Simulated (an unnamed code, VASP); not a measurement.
## Cross-check of Fe3Ge between VASP and the unnamed code

One calculation is typed for both programs; each brings its own data sets and cutoff. How far apart do they land? The cell is taken from a series of runs on this material, whose earlier steps may have relaxed, scaled, displaced or heated it; both programs get it as it stands.

Method: plane waves, with VASP 6.6.1 beside it; single point at PBEsol, spin-orbit coupling, in the unnamed code.

### Step 1. The starting structure

Symmetry: Fm-3m, No. 225, cubic system. The conventional cell has a = 5.751 Å, b = 5.751 Å, c = 5.751 Å, α = 90.00°, β = 90.00°, γ = 90.00°. Nearest to Fe lie 8 Fe at 2.49 Å. Nearest to Fe lie 4 Fe at 2.49 Å and 4 Ge at 2.49 Å. Ge has 8 Fe at 2.49 Å nearest. Farther neighbours are not listed.

### Step 2. The unnamed code: single point, PBEsol, spin-orbit coupling

Unnamed-code runs on norm-conserving files of PseudoDojo.

A single point gives forces, pressure and levels at one fixed geometry, so differences don't come from the geometry; what else differs is listed under the comparison.

The input, input.yaml:

```yaml
crystal:
  lattice:
    - [0.0, 2.8755854299, 2.8755854299]
    - [2.8755854299, 0.0, 2.8755854299]
    - [2.8755854299, 2.8755854299, 0.0]
  atoms:
    - { symbol: Fe, position: [0.5, 0.5, 0.5], spin: 2.8, spin_axis: [0.0, 0.0, 1.0] }
    - { symbol: Fe, position: [0.25, 0.25, 0.25], spin: 2.8, spin_axis: [0.0, 0.0, 1.0] }
    - { symbol: Fe, position: [0.75, 0.75, 0.75], spin: 2.8, spin_axis: [0.0, 0.0, 1.0] }
    - { symbol: Ge, position: [0.0, 0.0, 0.0] }
kpoints:
  mp_grid: { grid: [5, 5, 5] }
  band_path:
    path:
      - [0.0, 0.0, 0.0]
      - [0.5, 0.0, 0.5]
      - [0.625, 0.25, 0.625]
      - [0.375, 0.375, 0.75]
      - [0.0, 0.0, 0.0]
      - [0.5, 0.5, 0.5]
    npoints: 15
scf:
  occupations: { method: fermi_dirac, width: 0.05 }
  n_extra_bands: 36
  max_iter: 120
hamiltonian:
  xc: pbesol
  pseudopotentials: { kind: nc_fr }
magnetization:
  noncollinear: true
  spin_orbit: true
basis:
  ecutwfc: 860.0
output:
  write_bands: true
  eigenvalues: true
checkpoint:
  write: ck
```

Launch:

```bash
> dft run input.yaml --threads 4 --pin off --max-ram 9216MiB --backend cpu --events-out ev --progress --plain --runs-dir out
```

Numbers of over 12 decimals in the logs are rounded to 6 here.

Output:

```text
Warning: basis.ecutwfc = 860 eV is below the records' recommended 1224.512381 eV, and the density's cutoff is lower with it unless basis.ecutrho_ratio is high enough to keep the records' density cutoff: compare with a run at a higher cutoff
scf.n_extra_bands = 36 over 62 filled bands (N_el = 62.0): the run solves 98 bands
Engine: dft, aarch64-unknown-linux-gnu
Pseudopotentials: kind: nc_fr
Pseudopotential: Fe, nc_fr, valence charge 16, recommended cutoff 1224.512381 eV (normal), Fe.nc_fr.paw (PseudoDojo's, or run here from an input of PseudoDojo's: the run reads no file of this project's for it)
Pseudopotential: Ge, nc_fr, valence charge 14, recommended cutoff 1061.244064 eV (normal), Ge.nc_fr.paw (PseudoDojo's, or run here from an input of PseudoDojo's: the run reads no file of this project's for it)
Functional definition: PBEsol
  exchange = pbesol_x
  correlation = pbesol_c
Crystal: 4 atoms, lattice volume = 47.556 Å³
Basis set: ecut = 860 eV, 2733 PW (Γ)
Bands: 98, of which v1, the nominal top of the filled ones, is band 62 counted from 1 (61 counted from 0)
Symmetry: 8 space group operations + 8 with time reversal
Magnetic group: BNS 139.537 (UNI 1197), of the structure as read, at distance tolerance 3.6e-5 Å
k-points: 18 of 125 (time reversal used)
Projection manifold: j_resolved (fully-relativistic pseudo-atomic orbitals)
Non-local potential: Fe, projectors of the file, l = 0: 2, l = 1: 4, l = 2: 4
Non-local potential: Ge, projectors of the file, l = 0: 2, l = 1: 4, l = 2: 4
Initial density: superposition of atomic densities (chi_scale 0.1, normalization cell)
Starting moments: Σ|m| = 8.4 μB on 3 of 4 sites
Initial wavefunctions: pseudopotential atomic-orbital guess
Functional: x = pbesol(κ = 0.804, μ = 0.123457), c = pbesol(β = 0.046)
iter 1 solved again at ethr=1.96e-3 eV; its pass at ethr=3.10e-3 eV (dr2=1.22e0 eV) is discarded
SCF iter   1: F=—  HF=-12644.323943 eV  |F-HF|=—  |Δ(HF+E_count)|=         —  Δρ=1.82e-1  dr2=1.22e0  dr2_m=3.61e0  ethr=1.96e-3  |M|=6.72e0 ∫|m|=6.92e0 μB  |m|>n=0.0e0 m-floor=0.0e0 τ_xc=0.0e0 mc-row=0.0e0  β_m=0.30  ⟨swp⟩=4.2  Hψ=11857  notcnv=0
preconditioner: auto → Kerker (q_TF=auto, 2.852 Å⁻¹)  [metal: Δε(μ)=0.067 eV  Ē_g=17.607 eV  σ=0.050 eV  W_gap=0.32  n_scr=14 (ndim 8)  ℏωp=33.2 eV  f_vac=0.000  D(μ)=4.02/eV (n_scr^D=58)]
spin=Noncollinear: Kerker preconditioning applied to the charge; magnetization (m_x, m_y, m_z) channels mix plain (no charge-response kernel on spin).
SCF iter   2: F=—  HF=-12644.424060 eV  |F-HF|=—  |Δ(HF+E_count)|=   1.00e-1  Δρ=1.30e-1  dr2=7.30e-1  dr2_m=1.85e0  ethr=1.96e-3  |M|=6.67e0 ∫|m|=6.91e0 μB  |m|>n=0.0e0 m-floor=0.0e0 τ_xc=2.8e-3 mc-row=0.0e0  β_m=0.30  ⟨swp⟩=2.1  Hψ=2361  notcnv=0
SCF iter   3: F=—  HF=-12644.414251 eV  |F-HF|=—  |Δ(HF+E_count)|=   9.81e-3  Δρ=9.87e-2  dr2=4.13e-1  dr2_m=1.06e0  ethr=1.18e-3  |M|=6.51e0 ∫|m|=6.81e0 μB  |m|>n=0.0e0 m-floor=0.0e0 τ_xc=5.3e-3 mc-row=0.0e0  β_m=0.30  ⟨swp⟩=2.1  Hψ=2445  notcnv=0  defer=155
SCF iter   4: F=—  HF=-12644.414552 eV  |F-HF|=—  |Δ(HF+E_count)|=   3.01e-4  Δρ=6.85e-2  dr2=2.91e-2  dr2_m=5.11e-1  ethr=6.66e-4  |M|=6.53e0 ∫|m|=6.85e0 μB  |m|>n=0.0e0 m-floor=0.0e0 τ_xc=6.9e-3 mc-row=0.0e0  β_m=0.30  ⟨swp⟩=2.8  Hψ=2839  notcnv=0  defer=431
SCF iter   5: F=—  HF=-12644.461987 eV  |F-HF|=—  |Δ(HF+E_count)|=   4.74e-2  Δρ=5.36e-2  dr2=2.48e-2  dr2_m=3.13e-1  ethr=4.69e-5  |M|=6.44e0 ∫|m|=6.79e0 μB  |m|>n=0.0e0 m-floor=0.0e0 τ_xc=8.6e-3 mc-row=0.0e0  β_m=0.30  ⟨swp⟩=2.0  Hψ=2674  notcnv=0  defer=453
SCF iter   6: F=—  HF=-12644.491096 eV  |F-HF|=—  |Δ(HF+E_count)|=   2.91e-2  Δρ=3.97e-2  dr2=4.47e-3  dr2_m=1.72e-1  ethr=4.00e-5  |M|=6.40e0 ∫|m|=6.77e0 μB  |m|>n=0.0e0 m-floor=0.0e0 τ_xc=9.8e-3 mc-row=0.0e0  β_m=0.30  ⟨swp⟩=2.0  Hψ=1825  notcnv=0  defer=453
SCF iter   7: F=—  HF=-12644.508198 eV  |F-HF|=—  |Δ(HF+E_count)|=   1.71e-2  Δρ=2.95e-2  dr2=1.46e-3  dr2_m=9.46e-2  ethr=7.21e-6  |M|=6.37e0 ∫|m|=6.75e0 μB  |m|>n=0.0e0 m-floor=0.0e0 τ_xc=1.1e-2 mc-row=0.0e0  β_m=0.30  ⟨swp⟩=2.0  Hψ=2195  notcnv=0  defer=453
SCF iter   8: F=—  HF=-12644.518516 eV  |F-HF|=—  |Δ(HF+E_count)|=   1.03e-2  Δρ=2.36e-2  dr2=4.06e-3  dr2_m=6.08e-2  ethr=2.36e-6  |M|=6.32e0 ∫|m|=6.72e0 μB  |m|>n=0.0e0 m-floor=0.0e0 τ_xc=1.2e-2 mc-row=0.0e0  β_m=0.30  ⟨swp⟩=2.1  Hψ=2468  notcnv=0  defer=453
SCF iter   9: F=—  HF=-12644.524963 eV  |F-HF|=—  |Δ(HF+E_count)|=   6.45e-3  Δρ=1.86e-2  dr2=5.27e-3  dr2_m=3.78e-2  ethr=2.36e-6  |M|=6.29e0 ∫|m|=6.70e0 μB  |m|>n=0.0e0 m-floor=0.0e0 τ_xc=1.2e-2 mc-row=0.0e0  β_m=0.30  ⟨swp⟩=1.7  Hψ=1717  notcnv=0  defer=453
SCF iter  10: F=—  HF=-12644.528638 eV  |F-HF|=—  |Δ(HF+E_count)|=   3.68e-3  Δρ=1.44e-2  dr2=1.79e-3  dr2_m=2.27e-2  ethr=2.36e-6  |M|=6.27e0 ∫|m|=6.69e0 μB  |m|>n=0.0e0 m-floor=0.0e0 τ_xc=1.3e-2 mc-row=0.0e0  β_m=0.30  ⟨swp⟩=1.9  Hψ=1738  notcnv=0  defer=453
SCF iter  11: F=—  HF=-12644.530892 eV  |F-HF|=—  |Δ(HF+E_count)|=   2.25e-3  Δρ=1.12e-2  dr2=1.65e-4  dr2_m=1.37e-2  ethr=2.36e-6  |M|=6.26e0 ∫|m|=6.68e0 μB  |m|>n=0.0e0 m-floor=0.0e0 τ_xc=1.3e-2 mc-row=0.0e0  β_m=0.30  ⟨swp⟩=2.0  Hψ=1601  notcnv=0  defer=453
Mixer restart at iter 11: flushing history
spin-set hold released at iteration 11 (site moments contracting): the magnetisation degrees of freedom join the quasi-Newton model from the next iteration; the mixer history was flushed
SCF iter  12: F=—  HF=-12644.532360 eV  |F-HF|=—  |Δ(HF+E_count)|=   1.47e-3  Δρ=9.03e-3  dr2=7.58e-5  dr2_m=8.89e-3  ethr=2.67e-7  |M|=6.24e0 ∫|m|=6.67e0 μB  |m|>n=0.0e0 m-floor=0.0e0 τ_xc=1.4e-2 mc-row=0.0e0  β_m=0.54  ⟨swp⟩=2.1  Hψ=2321  notcnv=0  defer=453
SCF iter  13: F=—  HF=-12644.535807 eV  |F-HF|=—  |Δ(HF+E_count)|=   3.45e-3  Δρ=3.42e-3  dr2=2.64e-3  dr2_m=1.27e-3  ethr=1.22e-7  |M|=6.19e0 ∫|m|=6.62e0 μB  |m|>n=0.0e0 m-floor=0.0e0 τ_xc=1.5e-2 mc-row=0.0e0  β_m=0.82  ⟨swp⟩=3.1  Hψ=2575  notcnv=0  defer=453
SCF iter  14: F=—  HF=-12644.535980 eV  |F-HF|=—  |Δ(HF+E_count)|=   1.73e-4  Δρ=1.65e-3  dr2=1.06e-3  dr2_m=1.10e-4  ethr=1.22e-7  |M|=6.18e0 ∫|m|=6.61e0 μB  |m|>n=0.0e0 m-floor=0.0e0 τ_xc=1.5e-2 mc-row=0.0e0  β_m=0.89  ⟨swp⟩=2.8  Hψ=2629  notcnv=0  defer=453
SCF iter  15: F=—  HF=-12644.535972 eV  |F-HF|=—  |Δ(HF+E_count)|=   8.01e-6  Δρ=5.46e-4  dr2=9.95e-6  dr2_m=3.25e-5  ethr=1.22e-7  |M|=6.18e0 ∫|m|=6.60e0 μB  |m|>n=0.0e0 m-floor=0.0e0 τ_xc=1.5e-2 mc-row=0.0e0  β_m=0.95  ⟨swp⟩=2.2  Hψ=2532  notcnv=0  defer=453
SCF iter  16: F=—  HF=-12644.535986 eV  |F-HF|=—  |Δ(HF+E_count)|=   1.41e-5  Δρ=1.74e-4  dr2=8.76e-6  dr2_m=1.60e-6  ethr=1.60e-8  |M|=6.17e0 ∫|m|=6.60e0 μB  |m|>n=0.0e0 m-floor=0.0e0 τ_xc=1.5e-2 mc-row=0.0e0  β_m=0.73  ⟨swp⟩=2.4  Hψ=2438  notcnv=0  defer=453
SCF iter  17: F=—  HF=-12644.535985 eV  |F-HF|=—  |Δ(HF+E_count)|=   1.10e-6  Δρ=2.44e-5  dr2=7.08e-8  dr2_m=6.53e-8  ethr=1.61e-10  |M|=6.17e0 ∫|m|=6.60e0 μB  |m|>n=0.0e0 m-floor=0.0e0 τ_xc=1.5e-2 mc-row=0.0e0  β_m=0.87  ⟨swp⟩=8.8  Hψ=9049  notcnv=0
SCF iter  18: F=-12644.535985 eV  HF=-12644.535985 eV  |F-HF|=4.44e-9  |Δ(HF+E_count)|=   1.25e-8  Δρ=5.15e-6  dr2=6.22e-9  dr2_m=2.90e-9  ethr=1.14e-10  |M|=6.17e0 ∫|m|=6.60e0 μB  |m|>n=0.0e0 m-floor=0.0e0 τ_xc=1.5e-2 mc-row=0.0e0  ⟨swp⟩=2.0  Hψ=2950  notcnv=0
SCF 1 converged in 18 iterations: F = -12644.535985 eV  dr2 = 6.22e-9
NSCF: frozen V_eff on 76 k-points
SCF converged after 18 iterations
Magnetization: |M| = 6.1712 μB,  M = (-0.0000, -0.0000, +6.1712) μB
Absolute magnetization: 6.5951 μB (∫|m|)
  site 0: m = (-0.0000, -0.0000, +2.5758) μB, |m| = 2.5758 μB  (R = 1.03 Å)
  site 1: m = (+0.0000, +0.0000, +1.8731) μB, |m| = 1.8731 μB  (R = 1.03 Å)
  site 2: m = (+0.0000, -0.0000, +1.8731) μB, |m| = 1.8731 μB  (R = 1.03 Å)
  site 3: m = (-0.0000, -0.0000, -0.0543) μB, |m| = 0.0543 μB  (R = 1.03 Å)
Free energy (F): -12644.535985 eV
Harris-Foulkes:  -12644.535985 eV  (|F-HF|=4.44e-9)
Internal energy: -12644.512773 eV  (E = F + TS)
E sigma→0 (E₀):  -12644.524379 eV
Entropy (-TS):   -0.023212 eV (-5.803 meV/atom)
Fermi energy:    18.532931 eV
--- Per-component energies (eV) ---
  E_band       = -656.854787
  E_kinetic    = 6504.116155
  E_local      = -9532.144421  (includes V_loc(G=0)·N_el)
  E_nonlocal   = -1856.200305
  E_hartree    = 3036.897092
  E_xc         = -2026.868843
  E_vxc        = -1846.418818  (∫ρ·V_xc dr)
  E_ewald      = -8770.312452
  E_smearing   = -0.023212  (= −TS)
  E_closure    = 0.000000  (closes the sum)
  Σ components = -12644.535985   (vs F -12644.535985, Δ=0.00e0)
--- Band table (eV; the first three rows and the last of 18) ---
  k-point 0: bands = [... 58 lower, 17.7736, 19.3216, 19.3465, 19.3728, 20.0587, 20.0593, 20.0654, 20.0663, ... 32 higher]
  k-point 1: bands = [... 58 lower, 17.7850, 18.7354, 18.9826, 18.9869, 19.9727, 19.9948, 20.0270, 20.0362, ... 32 higher]
  k-point 2: bands = [... 58 lower, 17.5584, 18.1871, 18.2075, 18.4129, 18.4322, 19.7385, 19.7524, 19.9466, ... 32 higher]
  k-point 17: bands = [... 58 lower, 17.8678, 17.9153, 17.9704, 18.1413, 18.2856, 18.2995, 18.8347, 19.2336, ... 32 higher]
```

It took 1.9 min on 4 threads of Arm Neoverse N1, shared host; peak memory 1.4 GiB.

(Part 1 of 2 ends here.)

[Lines on the potential files, build, host, timing and source positions are cut from VASP's logs without a mark.]

[Logs are printed without paths, hosts, clocks, repeated set-up lines and the standing remarks that a program may print on its own settings, such as how far it seeks lower states.]

[Hosts, paths, dates, database ids (printed as entryN), source tags and the programs' standing remarks are cut or masked in the printed files.]
